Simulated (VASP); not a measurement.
A run of VASP 6.6.1 is set up as follows.

File INCAR:

```
PREC = Accurate ; ENCUT = 520
EDIFF = 1E-8 ; ISMEAR = -1
SIGMA = 0.15 ; LREAL = False
LASPH = True ; NELM = 100
ALGO = Normal ; ISIF = 2
LWAVE = False ; LCHARG = False
GGA = PE ; IBRION = 8
NSW = 1
```

File KPOINTS:

```
Automatic mesh
0
Gamma
  12 12 12
```

The input POSCAR:

```
LaBi
1.0
    0.0000000000      3.3296982674      3.3296982674
    3.3296982674      0.0000000000      3.3296982674
    3.3296982674      3.3296982674      0.0000000000
La Bi
1 1
Direct
    0.0000000000      0.0000000000      0.0000000000
    0.5000000000      0.5000000000      0.5000000000
```

Potentials or basis: VASP PAW PBE potentials, release 64 (La, Bi_d).

Run with:

```console
$ cat potpaw_PBE.64/La/POTCAR potpaw_PBE.64/Bi_d/POTCAR > POTCAR
$ mpirun -np 1 vasp_std > vasp.out
```

(1) Estimate the highest phonon frequency at Γ, LO-TO splitting left out.

Results:

(1) 103 cm⁻¹.

Time and hardware: the PBE phonon run behind this took 18 min of wall time on one MPI rank of Intel Xeon Platinum 8488C (Sapphire Rapids). The host was shared, so the time is rough.
